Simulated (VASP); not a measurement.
# Ga16P16N (a cell with a defect) in VASP: single point with PBE

Aim: the single point of Ga16P16N (a cell with a defect) with PBE.

All numbers are computed with VASP 6.6.1; they aren't measurements. Logs are shortened: lines on timing, memory, paths and dates and some standing lists are left out, and cuts for length are marked.

## 1. The cell of the first run

The cell holds a defect, 33 atoms: a = 9.442 Å, b = 9.442 Å, c = 9.442 Å, α = 109.47°, β = 109.47°, γ = 109.47°.

## 2. Single point, PBE, collinear spin, ferromagnetic start

Contents of INCAR:

```
PREC = Accurate
ENCUT = 520
EDIFF = 1E-6
ISMEAR = 0
SIGMA = 0.01
LREAL = Auto
LASPH = True
NELM = 200
ALGO = Normal
ISIF = 2
LWAVE = False
LCHARG = False
ISPIN = 2
MAGMOM = 0 0 0 0 0 0 0 0 0 0 0 0 0 0 0 0 0.01 0.01 0.01 0.01 0.01 0.01 0.03 0.03 0.03 0.01 0.03 0.01 0.03 0.01 0.01 0.03 0.47
LORBIT = 11
NUPDOWN = 1.0
GGA = PE
NBANDS = 172
GGA_COMPAT = False
```

Contents of KPOINTS:

```
Automatic mesh
0
Gamma
  1 1 1
  0.25 0.25 0.25
```

Contents of POSCAR:

```
Ga16P16N
1.0
   -5.4516250000      5.4516250000     -5.4516250000
    5.4516250000      5.4516250000      5.4516250000
    5.4516250000     -5.4516250000     -5.4516250000
Ga P N
16 16 1
Direct
    0.0057998093     -0.0007746914      0.0000000000
   -0.0057998093      0.2442001907      0.7434254994
   -0.0057998093      0.4934254994      0.4942001907
    0.0057998093      0.7500000000      0.2492253086
    0.2507746914      0.0065745006      0.7507746914
    0.2434254994      0.2442001907      0.4942001907
    0.2507746914      0.5007746914      0.2565745006
    0.2701099742      0.7500000000      0.0000000000
    0.5000000000     -0.0007746914      0.5057998093
    0.5000000000      0.2557998093      0.2492253086
    0.5000000000      0.5201099742      0.0000000000
    0.5000000000      0.7500000000      0.7701099742
    0.7298900258     -0.0201099742      0.2298900258
    0.7492253086      0.2557998093      0.0000000000
    0.7565745006      0.5007746914      0.7507746914
    0.7492253086      0.7500000000      0.5057998093
    0.0000000000      0.0000000000      0.7500000000
   -0.0071973646      0.2428026354      0.4928026354
    0.0000000000      0.5000000000      0.2500000000
    0.0071973646      0.7500000000      0.0000000000
    0.2500000000      0.0000000000      0.5000000000
    0.2500000000      0.2500000000      0.2500000000
    0.2395586841      0.4895586841      0.0000000000
    0.2395586841      0.7500000000      0.7395586841
    0.5000000000      0.0104413159      0.2604413159
    0.5000000000      0.2571973646      0.0000000000
    0.5000000000      0.4895586841      0.7395586841
    0.5000000000      0.7500000000      0.5071973646
    0.7604413159      0.0104413159      0.0000000000
    0.7500000000      0.2500000000      0.7500000000
    0.7500000000      0.5000000000      0.5000000000
    0.7604413159      0.7500000000      0.2604413159
    0.5000000000      0.7500000000      0.0000000000
```

Potentials or basis: VASP PAW PBE potentials, release 64 (Ga_d, P, N).

Command:

```sh
$ cat potpaw_PBE.64/Ga_d/POTCAR potpaw_PBE.64/P/POTCAR potpaw_PBE.64/N/POTCAR > POTCAR
$ mpirun -np 1 vasp_std > vasp.out
```

OUTCAR:

```text
PREC = Accurate
   ENCUT = 520
   EDIFF = 1E-6
   ISMEAR = 0
   LREAL = Auto
   LASPH = True
   NELM = 200
   ISIF = 2
   ISPIN = 2
   LORBIT = 11
   NUPDOWN = 1.0
   GGA = PE

 ion  position               nearest neighbor table
   1  0.006  0.999  0.000-  22 2.35  17 2.35  29 2.35  20 2.36
   2  0.994  0.244  0.743-  17 2.35  30 2.35  23 2.35  18 2.36
   3  0.994  0.493  0.494-  31 2.35  19 2.35  24 2.35  18 2.36
   4  0.006  0.750  0.249-  19 2.35  21 2.35  32 2.35  20 2.36
   5  0.251  0.007  0.751-  17 2.35  21 2.35  24 2.35  26 2.36
   6  0.243  0.244  0.494-  21 2.35  22 2.35  27 2.35  18 2.36
   7  0.251  0.501  0.257-  19 2.35  22 2.35  23 2.35  28 2.36
   8  0.270  0.750  0.000-  33 2.17  24 2.38  25 2.38  23 2.38  20 2.48
   9  0.500  0.999  0.506-  21 2.35  30 2.35  25 2.35  28 2.36
  10  0.500  0.256  0.249-  22 2.35  31 2.35  25 2.35  26 2.36
  11  0.500  0.520  0.000-  33 2.17  27 2.38  32 2.38  23 2.38  26 2.48
  12  0.500  0.750  0.770-  33 2.17  27 2.38  29 2.38  24 2.38  28 2.48
  13  0.730  0.980  0.230-  33 2.17  32 2.38  25 2.38  29 2.38  18 2.48
  14  0.749  0.256  0.000-  19 2.35  30 2.35  29 2.35  26 2.36
  15  0.757  0.501  0.751-  30 2.35  31 2.35  27 2.35  20 2.36
  16  0.749  0.750  0.506-  17 2.35  31 2.35  32 2.35  28 2.36
  17  0.000  0.000  0.750-   2 2.35  16 2.35   1 2.35   5 2.35
  18  0.993  0.243  0.493-   2 2.36   3 2.36   6 2.36  13 2.48
  19  0.000  0.500  0.250-   3 2.35   4 2.35  14 2.35   7 2.35
[... 12 lines left out ...]
  32  0.760  0.750  0.260-   4 2.35  16 2.35  13 2.38  11 2.38
  33  0.500  0.750  0.000-   8 2.17  11 2.17  12 2.17  13 2.17

  LATTYP: Found a body centered cubic cell.
 ALAT       =    10.9032500000

  Lattice vectors:

 A1 = (  -5.4516250000,   5.4516250000,  -5.4516250000)
 A2 = (   5.4516250000,   5.4516250000,   5.4516250000)
 A3 = (   5.4516250000,  -5.4516250000,  -5.4516250000)

Analysis of symmetry for initial positions (statically):
=====================================================================
 Subroutine PRICEL returns:
 Original cell was already a primitive cell.

 Routine SETGRP: Setting up the symmetry group for a
 body centered cubic supercell.

 Subroutine GETGRP returns: Found 24 space group operations
 (whereof  2 operations were pure point group operations)
 out of a pool of 48 trial point group operations.

The static configuration has the point symmetry C_1h.
 The point group associated with its full space group is T_d .

Analysis of symmetry for dynamics (positions and initial velocities):
=====================================================================
 Subroutine PRICEL returns:
 Original cell was already a primitive cell.

 Routine SETGRP: Setting up the symmetry group for a
 body centered cubic supercell.

 Subroutine GETGRP returns: Found 24 space group operations
 (whereof  2 operations were pure point group operations)
 out of a pool of 48 trial point group operations.

The dynamic configuration has the point symmetry C_1h.
 The point group associated with its full space group is T_d .

Analysis of structural, dynamic, and magnetic symmetry:
=====================================================================
 Subroutine PRICEL returns:
 Original cell was already a primitive cell.

 Routine SETGRP: Setting up the symmetry group for a
 body centered cubic supercell.

 Subroutine GETGRP returns: Found 24 space group operations
 (whereof  2 operations were pure point group operations)
 out of a pool of 48 trial point group operations.

The overall configuration has the point symmetry C_1h.
 The point group associated with its full space group is T_d .

 Subroutine INISYM returns: Found 24 space group operations
 (whereof  2 operations are pure point group operations),
 and found     1 'primitive' translations

----------------------------------------------------------------------------------------

                                     Primitive cell

  volume of cell :     648.0939

  direct lattice vectors                    reciprocal lattice vectors
    -5.451625000  5.451625000 -5.451625000     0.000000000  0.091715773 -0.091715773
     5.451625000  5.451625000  5.451625000     0.091715773  0.091715773  0.000000000
[... 110 lines left out ...]
   ions per type =              16  16   1
   NGX,Y,Z   is equivalent  to a cutoff of  12.32, 12.32, 12.32 a.u.
   NGXF,Y,Z  is equivalent  to a cutoff of  24.65, 24.65, 24.65 a.u.
 SYSTEM =  unknown system
   PREC   = accura    normal or accurate (medium, high low for compatibility)
   ISTART =      0    job   : 0-new  1-cont  2-samecut
   ICHARG =      2    charge: 1-file 2-atom 10-const
   ISPIN  =      2    spin polarized calculation?
   LNONCOLLINEAR =      F non collinear calculations
   LSORBIT =      F    spin-orbit coupling
   LASPH  =      T    aspherical Exc in radial PAW
   ENCUT  =  520.0 eV  38.22 Ry    6.18 a.u.  17.56 17.56 17.56*2*pi/ulx,y,z
   NELM   =    200;   NELMIN=  2; NELMDL= -5     # of ELM steps
   EDIFF  = 0.1E-05   stopping-criterion for ELM
   LREAL  =      T    real-space projection
   EDIFFG = 0.1E-04   stopping-criterion for IOM
   NSW    =      0    number of steps for IOM
   IBRION =     -1    ionic relax: 0-MD 1-quasi-New 2-CG
   NFREE  =      0    steps in history (QN), initial steepest desc. (CG)
   ISIF   =      2    stress and relaxation
   ISYM   =      2    0-nonsym 1-usesym 2-fastsym
   POTIM  = 0.5000    time-step for ionic-motion
   TEBEG  =    0.0;   TEEND  =   0.0 temperature during run
   PSTRESS=    0.0 pullay stress
   NELECT =     293.0000    total number of electrons
   NUPDOWN=       1.0000    fix difference up-down
   EMIN   =  10.00;   EMAX   =-10.00  energy-range for DOS
   EFERMI =   0.00;   METHOD = LEGACY
   ISMEAR =     0;   SIGMA  =   0.01  broadening in eV -4-tet -1-fermi 0-gaus
   EFERMI_NEDOS =   21; number of points for ismear=-14 and -15
   IALGO  =     38    algorithm
   IMIX   =      4    mixing-type and parameters
     AMIX     =   0.40;   BMIX     =  1.00
     AMIX_MAG =   1.60;   BMIX_MAG =  1.00
  volume/ion in A,a.u.               =      19.64       132.53
  Fermi-wavevector in a.u.,A,eV,Ry     =   1.256468  2.374380 21.479675  1.578712
  Thomas-Fermi vector in A             =   2.390174
   LORBIT       =     11    0 simple, 1 ext, 2 COOP (PROOUT), +10 PAW based schemes
   GGA     = PE    functional components
   LHFCALC =     F    Hartree Fock is set to
   AEXX    =    0.0000 exact exchange contribution
   IVDW    =     0    specifies the selected vdW correction
   LEPSILON=     F    determine dielectric tensor
   LRPA    =     F    only Hartree local field effects (RPA)
 spin polarized calculation
 Gauss-broadening in eV      SIGMA  =   0.01
  energy-cutoff  :      520.00
  volume of cell :      648.09
 maximum number of plane-waves:     17508
 NGX is ok and might be reduce to    70
   NGX = 35   NGY = 35   NGZ = 35

 number of electron     292.9999810 magnetization       0.9999971

 Free energy of the ion-electron system (eV)
  ---------------------------------------------------
  ext. energy  EPLUGINS =         0.00000000
  ---------------------------------------------------
  free energy    TOTEN  =      -146.58918577 eV

  energy without entropy =     -146.57375953  energy(sigma->0) =     -146.58147265

 E-fermi :   4.8603     XC(G=0):  -9.9010

 val. band max:        4.6109968936   @ k =   0.2500   0.2500   0.2500
 cond. band min:       4.8633005385   @ k =   0.2500   0.2500   0.2500
 fundamental gap:      0.2523036450
 Fermi energy:         4.6140415531

 spin component 1

 k-point     1 :       0.2500    0.2500    0.2500
  band No.  band energies     occupation
      1     -10.5221      1.00000
      2      -9.9459      1.00000
      3      -9.9459      1.00000
      4      -9.9459      1.00000
      5      -9.9410      1.00000
      6      -9.9410      1.00000
[... 150 lines left out ...]
    157       7.1933      0.00000
    158       7.1933      0.00000
 Fermi energy:         4.8602557087

 spin component 2

 k-point     1 :       0.2500    0.2500    0.2500
  band No.  band energies     occupation
      1     -10.2557      1.00000
      2      -9.9445      1.00000
      3      -9.9445      1.00000
      4      -9.9445      1.00000
      5      -9.9384      1.00000
      6      -9.9384      1.00000
[... 150 lines left out ...]
    157       7.2024      0.00000
    158       7.2024      0.00000
 [bands above 158 left out]

------------------------ aborting loop because EDIFF is reached ----------------------------------------

  FORCE on cell =-STRESS in cart. coord.  units (eV):
  Direction    XX          YY          ZZ          XY          YZ          ZX
  --------------------------------------------------------------------------------------
  -------------------------------------------------------------------------------------
  Total       14.6674462     14.6674462     14.6674462      0.0000000      0.0000000      0.0000000
  in kB       36.2599476     36.2599476     36.2599476      0.0000000      0.0000000      0.0000000
  external PRESSURE =      36.2599476 kB  Pullay stress =       0.0000000 kB

 VOLUME and BASIS-vectors are now :
 -----------------------------------------------------------------------------
  energy-cutoff  :      520.00
  volume of cell :      648.09
      direct lattice vectors                 reciprocal lattice vectors
    -5.451625000  5.451625000 -5.451625000     0.000000000  0.091715773 -0.091715773
     5.451625000  5.451625000  5.451625000     0.091715773  0.091715773  0.000000000
     5.451625000 -5.451625000 -5.451625000     0.091715773  0.000000000 -0.091715773

 POSITION                                       TOTAL-FORCE (eV/Angst)
 -----------------------------------------------------------------------------------
      5.41578      5.47902      5.41578        -0.003453     -0.003833     -0.003453
     -0.03584      2.69842     -8.14160        -0.003453      0.003833      0.003453
     -0.03584      5.41578     -5.42423        -0.003453     -0.003453     -0.003833
      5.41578      2.76165      2.69842        -0.003453      0.003453      0.003833
      2.76165     -2.68997     -5.42423         0.003453      0.003453     -0.003833
      2.69842     -0.03584     -2.68997         0.003833     -0.003453      0.003453
[... 25 lines left out ...]
      1.36291      6.81453     -1.47675         0.000000     -0.000000     -0.003042
      1.36291      6.81453      1.36291         0.000000     -0.000000     -0.000000
 -----------------------------------------------------------------------------------
    total drift:                               -0.000009     -0.000025      0.000009

  FREE ENERGIE OF THE ION-ELECTRON SYSTEM (eV)
  ---------------------------------------------------
  free  energy   TOTEN  =      -146.5891857667 eV

  energy  without entropy=     -146.5737595349  energy(sigma->0) =     -146.58147265

 total charge

# of ion       s       p       d       tot
------------------------------------------
    1        0.855   0.864  10.016  11.735
    2        0.855   0.864  10.016  11.735
    3        0.855   0.864  10.016  11.735
    4        0.855   0.864  10.016  11.735
    5        0.855   0.864  10.016  11.735
    6        0.855   0.864  10.016  11.735
[... 25 lines left out ...]
   32        1.030   1.512   0.000   2.542
   33        1.328   2.207   0.000   3.535
--------------------------------------------------
tot         31.218  40.292 160.329 231.839

 magnetization (x)

# of ion       s       p       d       tot
------------------------------------------
    1        0.001   0.003   0.001   0.005
    2        0.001   0.003   0.001   0.005
    3        0.001   0.003   0.001   0.005
    4        0.001   0.003   0.001   0.005
    5        0.001   0.003   0.001   0.005
    6        0.001   0.003   0.001   0.005
[... 25 lines left out ...]
   32        0.003   0.024   0.000   0.027
   33        0.009   0.351   0.000   0.361
--------------------------------------------------
tot          0.039   0.573   0.044   0.657
```

Run time: 19 min. Hardware: 1 thread of Intel Xeon 8259CL, shared host; peak memory 1 GiB.

Results:

```yaml
Free_energy: -146.5892 eV
Pressure: 3.6 GPa
Largest_force: 0.017 eV/Å
Net_moment: 1.00 μB per cell
Site_moments: Ga +0.01, +0.00 (each value once); P +0.01, +0.03 (each value once); N +0.36 μB
Valence_electrons_inside_the_program's_atomic_spheres: Ga 11.73, 11.68 (each value once); P 2.56, 2.54 (each value once); N 3.54
```

Forces in eV/Å, atoms in the order of the input:
```
Ga  -0.003 -0.004 -0.003
Ga  -0.003  0.004  0.003
Ga  -0.003 -0.003 -0.004
Ga  -0.003  0.003  0.004
Ga   0.003  0.003 -0.004
Ga   0.004 -0.003  0.003
Ga   0.003  0.004 -0.003
Ga   0.010 -0.010  0.010
Ga  -0.004 -0.003 -0.003
Ga  -0.004  0.003  0.003
Ga  -0.010 -0.010 -0.010
Ga  -0.010  0.010  0.010
Ga   0.010  0.010 -0.010
Ga   0.003 -0.004  0.003
Ga   0.004  0.003 -0.003
Ga   0.003 -0.003  0.004
P    0.000  0.000  0.000
P    0.003  0.003 -0.003
P    0.000  0.000  0.000
P    0.003 -0.003  0.003
P    0.000  0.000  0.000
P    0.000  0.000  0.000
P    0.000 -0.003  0.000
P    0.000  0.000  0.003
P    0.003  0.000  0.000
P   -0.003 -0.003 -0.003
P   -0.003  0.000  0.000
P   -0.003  0.003  0.003
P    0.000  0.003  0.000
P    0.000  0.000  0.000
P    0.000  0.000  0.000
P    0.000  0.000 -0.003
N    0.000  0.000  0.000
```

Caveat: the k points lie up to 0.81 Å⁻¹ apart, too coarse for converged energies, forces and pressures; the total moment is fixed, so each spin has its own Fermi level and the state may be an excited one.
